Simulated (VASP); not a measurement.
# SbPd (P6_3/mmc) in VASP: notebook

Runs on SbPd. Level: PBEsol. Tasks: relaxation of cell and atoms.

All numbers are computed with VASP 6.6.1; they aren't measurements. Logs are shortened: lines on timing, memory, paths and dates and some standing lists are left out, and cuts for length are marked.

**1. The cell of the first run**

Symmetry: P6_3/mmc, No. 194, hexagonal system. Conventional cell: a = 4.075 Å, b = 4.075 Å, c = 5.591 Å, α = 90.00°, β = 90.00°, γ = 120.00°. Sb (site symmetry -6m2) has 6 Pd at 2.74 Å and 6 Sb at 3.65 Å within 3.7 Å. Pd (site symmetry -3m) has 6 Sb at 2.74 Å and 2 Pd at 2.80 Å within 3.6 Å.

**2. Relaxation of cell and atoms, PBEsol**

The input, INCAR:

```
SYSTEM = SbPd
ALGO = Normal
EDIFF = 1E-6
EDIFFG = -0.002
ENCUT = 600
GGA = PS
IBRION = 2
ISIF = 3
ISMEAR = -1
LASPH = .True.
LCHARG = .False.
LREAL = .False.
LWAVE = .False.
NELM = 100
NSW = 100
PREC = Accurate
SIGMA = 0.08
```

The input, KPOINTS:

```
k-points
0
Gamma
  10 10 6
  0 0 0
```

The input, POSCAR:

```
SbPd
1.0
    4.0753000000      0.0000000000      0.0000000000
   -2.0376500000      3.5293133280      0.0000000000
    0.0000000000      0.0000000000      5.5910000000
Sb Pd
2 2
Direct
    0.3333333333      0.6666666667      0.2500000000
    0.6666666667      0.3333333333      0.7500000000
    0.0000000000      0.0000000000      0.0000000000
    0.0000000000      0.0000000000      0.5000000000
```

Potentials or basis: VASP PAW PBE potentials, release 64 (Sb, Pd).

Command:

```
> cat potpaw_PBE.64/Sb/POTCAR potpaw_PBE.64/Pd/POTCAR > POTCAR
> mpirun -np 1 vasp_std > vasp.out
```

OUTCAR:

```text
SYSTEM = SbPd
   EDIFF = 1E-6
   EDIFFG = -0.002
   ENCUT = 600
   GGA = PS
   IBRION = 2
   ISIF = 3
   ISMEAR = -1
   LASPH = .True.
   LREAL = .False.
   NELM = 100
   NSW = 100
   PREC = Accurate

 ion  position               nearest neighbor table
   1  0.333  0.667  0.250-   3 2.74   4 2.74   3 2.74   4 2.74   3 2.74   4 2.74   2 3.65   2 3.65
                             2 3.65   2 3.65   2 3.65   2 3.65
   2  0.667  0.333  0.750-   3 2.74   4 2.74   3 2.74   4 2.74   3 2.74   4 2.74   1 3.65   1 3.65
                             1 3.65   1 3.65   1 3.65   1 3.65
   3  0.000  0.000  0.000-   1 2.74   2 2.74   1 2.74   2 2.74   2 2.74   1 2.74   4 2.80   4 2.80

   4  0.000  0.000  0.500-   1 2.74   2 2.74   1 2.74   2 2.74   2 2.74   1 2.74   3 2.80   3 2.80

  LATTYP: Found a hexagonal cell.
 ALAT       =     4.0753000000
 C/A-ratio  =     1.3719235394

  Lattice vectors:

 A1 = (   4.0753000000,   0.0000000000,   0.0000000000)
 A2 = (  -2.0376500000,   3.5293133280,   0.0000000000)
 A3 = (   0.0000000000,   0.0000000000,   5.5910000000)

Analysis of symmetry for initial positions (statically):
=====================================================================
 Subroutine PRICEL returns:
 Original cell was already a primitive cell.

 Routine SETGRP: Setting up the symmetry group for a
 hexagonal supercell.

 Subroutine GETGRP returns: Found 24 space group operations
 (whereof 12 operations were pure point group operations)
 out of a pool of 24 trial point group operations.

The static configuration has the point symmetry D_3d.
 The point group associated with its full space group is D_6h.

Analysis of symmetry for dynamics (positions and initial velocities):
=====================================================================
 Subroutine PRICEL returns:
 Original cell was already a primitive cell.

 Routine SETGRP: Setting up the symmetry group for a
 hexagonal supercell.

 Subroutine GETGRP returns: Found 24 space group operations
 (whereof 12 operations were pure point group operations)
 out of a pool of 24 trial point group operations.

The dynamic configuration has the point symmetry D_3d.
 The point group associated with its full space group is D_6h.

 Subroutine INISYM returns: Found 24 space group operations
 (whereof 12 operations are pure point group operations),
 and found     1 'primitive' translations

[... 119 lines left out ...]
  volume/ion in A,a.u.               =      20.10       135.67
  Fermi-wavevector in a.u.,A,eV,Ry     =   1.178516  2.227072 18.897131  1.388900
  Thomas-Fermi vector in A             =   2.314844
   LORBIT       =      0    0 simple, 1 ext, 2 COOP (PROOUT), +10 PAW based schemes
   GGA     = PS    functional components
   LHFCALC =     F    Hartree Fock is set to
   AEXX    =    0.0000 exact exchange contribution
   IVDW    =     0    specifies the selected vdW correction
   LEPSILON=     F    determine dielectric tensor
   LRPA    =     F    only Hartree local field effects (RPA)
 conjugate gradient relaxation of ions
 non-spin polarized calculation
  energy-cutoff  :      600.00
  volume of cell :       80.42
 maximum number of plane-waves:      2700
 NGX is ok and might be reduce to    36
   NGX = 17   NGY = 17   NGZ = 23

--------------------------------------- Ionic step        1  -------------------------------------------

 number of electron      29.9999998 magnetization

 Free energy of the ion-electron system (eV)
  ---------------------------------------------------
  ext. energy  EPLUGINS =         0.00000000
  ---------------------------------------------------
  free energy    TOTEN  =       -22.92002472 eV

  energy without entropy =      -22.88346320  energy(sigma->0) =      -22.90174396

------------------------ aborting loop because EDIFF is reached ----------------------------------------

  FORCE on cell =-STRESS in cart. coord.  units (eV):
  Direction    XX          YY          ZZ          XY          YZ          ZX
  --------------------------------------------------------------------------------------
  -------------------------------------------------------------------------------------
  Total        0.2282869      0.2282869     -0.0947447      0.0000000     -0.0000000      0.0000000
  in kB        4.5483338      4.5483338     -1.8876713      0.0000000     -0.0000000      0.0000000
  external PRESSURE =       2.4029987 kB  Pullay stress =       0.0000000 kB
[... 95 lines left out ...]
  FREE ENERGIE OF THE ION-ELECTRON SYSTEM (eV)
  ---------------------------------------------------
  free  energy   TOTEN  =       -22.9205673012 eV

  energy  without entropy=      -22.8835799519  energy(sigma->0) =      -22.90207363

[... ionic steps 4 to 9 ...]

--------------------------------------- Ionic step       10  -------------------------------------------

 number of electron      29.9999998 magnetization

------------------------ aborting loop because EDIFF is reached ----------------------------------------
[... 71 lines left out ...]
--------------------------------------- Ionic step       12  -------------------------------------------

 number of electron      29.9999998 magnetization

 Free energy of the ion-electron system (eV)
  ---------------------------------------------------
  ext. energy  EPLUGINS =         0.00000000
  ---------------------------------------------------
  free energy    TOTEN  =       -22.92091680 eV

  energy without entropy =      -22.88374175  energy(sigma->0) =      -22.90232927

 E-fermi :   9.4434     XC(G=0): -11.4795

 val. band max:        9.4181177532   @ k =   0.2000   0.0000   0.1667
 cond. band min:       9.5054104582   @ k =   0.3000   0.0000   0.3333
 fundamental gap:      0.0872927049
 Fermi energy:         9.4433632159

 k-point     1 :       0.0000    0.0000    0.0000
  band No.  band energies     occupation
      1      -2.7045      2.00000
      2       0.7052      2.00000
      3       3.2837      2.00000
      4       4.1725      2.00000
      5       4.1725      2.00000
      6       4.6289      2.00000
[... 505 lines left out ...]
      6       4.7876      2.00000
[... 11 lines left out ...]
     18      11.8181      0.00000
     19      14.2776      0.00000

 [... further k-points ...]

------------------------ aborting loop because EDIFF is reached ----------------------------------------

  FORCE on cell =-STRESS in cart. coord.  units (eV):
  Direction    XX          YY          ZZ          XY          YZ          ZX
  --------------------------------------------------------------------------------------
  -------------------------------------------------------------------------------------
  Total        0.0019502      0.0019502     -0.0042309     -0.0000000      0.0000000      0.0000000
  in kB        0.0387869      0.0387869     -0.0841455     -0.0000000      0.0000000      0.0000000
  external PRESSURE =      -0.0021906 kB  Pullay stress =       0.0000000 kB
[... 19 lines left out ...]
  FREE ENERGIE OF THE ION-ELECTRON SYSTEM (eV)
  ---------------------------------------------------
  free  energy   TOTEN  =       -22.9209167965 eV

  energy  without entropy=      -22.8837417527  energy(sigma->0) =      -22.90232927

 reached required accuracy - stopping structural energy minimisation
```

OSZICAR:

```text
N       E                     dE             d eps       ncg     rms          rms(c)
DAV:   1     0.194358266238E+03    0.19436E+03   -0.13921E+04  2128   0.156E+03
DAV:   2    -0.143405420805E+02   -0.20870E+03   -0.20086E+03  2368   0.295E+02
DAV:   3    -0.232573248068E+02   -0.89168E+01   -0.86519E+01  2585   0.626E+01
[... 71 lines left out ...]
DAV:   2    -0.229209173411E+02    0.17763E-05   -0.14970E-05  2199   0.399E-02    0.475E-03
DAV:   3    -0.229209167552E+02    0.58587E-06   -0.14941E-06  1064   0.134E-02
  11 F= -.22920917E+02 E0= -.22902331E+02  d E =-.355303E-05
       N       E                     dE             d eps       ncg     rms          rms(c)
DAV:   1    -0.229209169370E+02    0.40413E-06   -0.29367E-06  1646   0.152E-02    0.292E-03
DAV:   2    -0.229209167965E+02    0.14045E-06   -0.12841E-06  1064   0.122E-02
  12 F= -.22920917E+02 E0= -.22902329E+02  d E =-.359432E-05
```

It took 3.4 min on 1 thread of Intel Xeon 6975P-C (Granite Rapids), shared host; peak memory 0.3 GiB.

Results:

```yaml
Free_energy: -22.9209 eV
Relaxed_volume: 20.14 Å³/atom
Relaxed_cell: a = 4.088 Å, b = 4.088 Å, c = 5.567 Å, α = 90.00°, β = 90.00°, γ = 120.00°
Space_group_after_relaxing_to_0.1_Å: P6_3/mmc (No. 194)
Energy_gained_by_relaxing: 0.2 meV/atom
Ionic_steps: 12
Pressure_after_relaxing: 0.0 GPa
Band_gap_on_the_k_mesh: zero (bands 15 and 16 overlap by 3.94 eV)
```

Step by step:
```
step  energy change (eV)  largest force (eV/Å)  pressure (GPa)  volume (Å³)
   1              0.0000                0.0000            0.24        80.42
   2             -0.0005                0.0000           -0.25        80.77
   3             -0.0005                0.0000           -0.24        80.72
   4             -0.0009                0.0000           -0.04        80.59
   5             -0.0009                0.0000           -0.04        80.59
   6             -0.0009                0.0000           -0.04        80.59
   7             -0.0009                0.0000           -0.03        80.59
   8             -0.0009                0.0000           -0.02        80.56
   9             -0.0008                0.0000            0.15        80.47
  10             -0.0009                0.0000            0.04        80.55
  11             -0.0009                0.0000            0.02        80.56
  12             -0.0009                0.0000            0.00        80.56
```

Final structure:
```
Sb Pd
1.0
     4.08755    0.00000    0.00000
    -2.04378    3.53992    0.00000
     0.00000    0.00000    5.56746
Sb Pd
2 2
Direct
  0.33333 0.66667 0.25000
  0.66667 0.33333 0.75000
  0.00000 0.00000 0.00000
  0.00000 0.00000 0.50000
```

Levels at points of the mesh, in eV from the Fermi level:
| k point | band 11 | band 12 | band 13 | band 14 | band 15 | band 16 | band 17 | band 18 | band 19 |
| --- | --- | --- | --- | --- | --- | --- | --- | --- | --- |
| (0.00, 0.00, 0.00) | -2.33 | -2.33 | -0.04 | 0.56 | 0.56 | 2.69 | 3.05 | 3.16 | 3.16 |
| (0.50, 0.00, 0.00) | -2.89 | -2.47 | -2.34 | -2.30 | -2.28 | -0.71 | 1.61 | 4.04 | 4.37 |
| (0.00, 0.00, 0.50) | -3.31 | -3.31 | -0.50 | -0.50 | 2.31 | 2.31 | 2.31 | 2.31 | 5.35 |
| (0.50, 0.00, 0.50) | -3.02 | -3.02 | -2.70 | -2.70 | 0.46 | 0.46 | 1.86 | 1.86 | 4.55 |

Caveat: the PAW data sets were made with another functional, which shifts forces and pressure a little; spin-orbit coupling is left out, which moves the levels of the heavy elements.

**3. Relaxation of cell and atoms, PBEsol**

The input, INCAR:

```
PREC = Accurate
ENCUT = 600
EDIFF = 1E-6
ISMEAR = 1
SIGMA = 0.15
LREAL = F
LASPH = T
NELM = 100
ALGO = Normal
ISIF = 3
LWAVE = F
LCHARG = F
GGA = PS
IBRION = 2
NSW = 100
EDIFFG = -0.002
```

The input, KPOINTS:

```
Automatic mesh
0
Gamma
  10 10 6
```

POSCAR is that of step 2.

Potentials or basis: VASP PAW PBE potentials, release 64 (Sb, Pd).

Command:

```
> cat potpaw_PBE.64/Sb/POTCAR potpaw_PBE.64/Pd/POTCAR > POTCAR
> mpirun -np 1 vasp_std > vasp.out
```

It took 3.3 min on 1 thread of Intel Xeon 6975P-C (Granite Rapids), shared host; peak memory 0.3 GiB.

Results (log left out):

```yaml
Free_energy: -22.9033 eV
Relaxed_volume: 20.13 Å³/atom
Relaxed_cell: a = 4.085 Å, b = 4.085 Å, c = 5.572 Å, α = 90.00°, β = 90.00°, γ = 120.00°
Space_group_after_relaxing_to_0.1_Å: P6_3/mmc (No. 194)
Energy_gained_by_relaxing: 0.2 meV/atom
Ionic_steps: 11
Pressure_after_relaxing: 0.0 GPa
Band_gap_on_the_k_mesh: zero (bands 15 and 16 overlap by 3.94 eV)
```

The path:
| step | energy change (eV) | largest force (eV/Å) | pressure (GPa) | volume (Å³) |
| --- | --- | --- | --- | --- |
| 1 | 0.0000 | 0.0000 | 0.19 | 80.42 |
| 2 | -0.0004 | 0.0000 | -0.21 | 80.69 |
| 3 | -0.0004 | 0.0000 | -0.23 | 80.66 |
| 4 | -0.0006 | 0.0000 | -0.03 | 80.56 |
| 5 | -0.0006 | 0.0000 | -0.05 | 80.56 |
| 6 | -0.0006 | 0.0000 | -0.05 | 80.56 |
| 7 | -0.0005 | 0.0000 | -0.13 | 80.61 |
| 8 | -0.0006 | 0.0000 | -0.05 | 80.57 |
| 9 | -0.0006 | 0.0000 | -0.05 | 80.57 |
| 10 | -0.0006 | 0.0000 | 0.02 | 80.52 |
| 11 | -0.0006 | 0.0000 | 0.01 | 80.54 |

Final structure:
```cif
data_structure
_symmetry_space_group_name_H-M 'P 1'
_symmetry_Int_Tables_number 1
_cell_length_a 4.0854
_cell_length_b 4.0854
_cell_length_c 5.5717
_cell_angle_alpha 90.000
_cell_angle_beta 90.000
_cell_angle_gamma 120.000
_cell_volume 80.54
loop_
_atom_site_label
_atom_site_type_symbol
_atom_site_fract_x
_atom_site_fract_y
_atom_site_fract_z
_atom_site_occupancy
Sb1 Sb 0.33333 0.66667 0.25000 1
Sb2 Sb 0.66667 0.33333 0.75000 1
Pd1 Pd 0.00000 0.00000 0.00000 1
Pd2 Pd 0.00000 0.00000 0.50000 1
```

Levels at points of the mesh, in eV from the Fermi level:
```
           k point  band 11  band 12  band 13  band 14  band 15  band 16  band 17  band 18  band 19
(0.00, 0.00, 0.00)    -2.33    -2.33    -0.05     0.57     0.57     2.69     3.06     3.17     3.17
(0.50, 0.00, 0.00)    -2.89    -2.47    -2.34    -2.30    -2.28    -0.70     1.61     4.04     4.37
(0.00, 0.00, 0.50)    -3.31    -3.31    -0.50    -0.50     2.32     2.32     2.32     2.32     5.35
(0.50, 0.00, 0.50)    -3.02    -3.02    -2.70    -2.70     0.46     0.46     1.86     1.86     4.54
```

Caveat: the PAW data sets were made with another functional, which shifts forces and pressure a little; spin-orbit coupling is left out, which moves the levels of the heavy elements.

The gap in the log of VASP goes by the Fermi energy; the results here count the filled bands.